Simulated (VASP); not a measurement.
# C: RPA energy

C, Fd-3m (no. 227), 2 atoms in the cell. PBE, RPA; PAW potentials C_GW (PBE set).

Procedure: four steps.

## Input

INCAR.step1:
```
ISMEAR = 0
SIGMA = 0.05
EDIFF = 1E-8
PREC = Accurate
LASPH = T
LREAL = F
LCHARG = F
ENCUT = 500
GGA = PE
LWAVE = T
ALGO = Normal
```

INCAR.step2:
```
ISMEAR = 0
SIGMA = 0.05
EDIFF = 1E-8
PREC = Accurate
LASPH = T
LREAL = F
LCHARG = F
ENCUT = 500
GGA = PE
ALGO = Eigenval
NELM = 1
LWAVE = F
PRECFOCK = Fast
LHFCALC = T
AEXX = 1.0
ALDAC = 0.0
AGGAC = 0.0
HFRCUT = -1
```

INCAR.step3:
```
ISMEAR = 0
SIGMA = 0.05
EDIFF = 1E-8
PREC = Accurate
LASPH = T
LREAL = F
LCHARG = F
ENCUT = 500
GGA = PE
ALGO = Exact
NELM = 1
NBANDS = 302
LWAVE = T
```

INCAR.step4:
```
ISMEAR = 0
SIGMA = 0.05
EDIFF = 1E-8
PREC = Accurate
LASPH = T
LREAL = F
LCHARG = F
ENCUT = 500
GGA = PE
ALGO = ACFDT
NOMEGA = 12
NBANDS = 304
LWAVE = F
PRECFOCK = Fast
ESF_SPLINES = T
```

KPOINTS:
```
k-points
0
Gamma
  3 3 3
```

POSCAR:
```
C
1.0
    0.0000000000      1.7833700000      1.7833700000
    1.7833700000      0.0000000000      1.7833700000
    1.7833700000      1.7833700000      0.0000000000
C
2
Direct
    0.7500000000      0.7500000000      0.7500000000
    0.5000000000      0.5000000000      0.5000000000
```

Commands (each step's output is kept before the next begins):
```
cat potpaw_PBE.64/C_GW/POTCAR > POTCAR
cp INCAR.step1 INCAR
mpirun -np 4 vasp_std > vasp.out
cp INCAR.step2 INCAR
mpirun -np 4 vasp_std > vasp.out
cp INCAR.step3 INCAR
mpirun -np 4 vasp_std > vasp.out
cp INCAR.step4 INCAR
mpirun -np 4 vasp_std > vasp.out
```

## Result

- RPA correlation energy, extrapolated (eV): -14.043
- RPA correlation energy without the interpolated long-wave part (eV): -13.789
- Correlation energy at the largest cutoff (eV): -13.460
- Total energy with exact exchange and no correlation (eV): -29.786
- Total energy in the RPA (eV): -43.829

Correlation energy against the response cutoff (eV per cell); the program extrapolates from these:

| ENCUTGW (eV) | Correlation energy |
|---|---|
| 333.3 | -13.46 |
| 317.5 | -13.42 |
| 302.3 | -13.37 |
| 287.9 | -13.32 |
| 274.2 | -13.27 |
| 261.2 | -13.2 |
| 248.7 | -13.14 |
| 236.9 | -13.07 |

The starting orbitals have a gap of 4.11 eV on the mesh.

Limits: The cell's absolute correlation energy isn't converged; only differences at like settings carry meaning.

VASP 6.6.1 took 44 s on 4 cores (AMD EPYC 7571), a shared host.
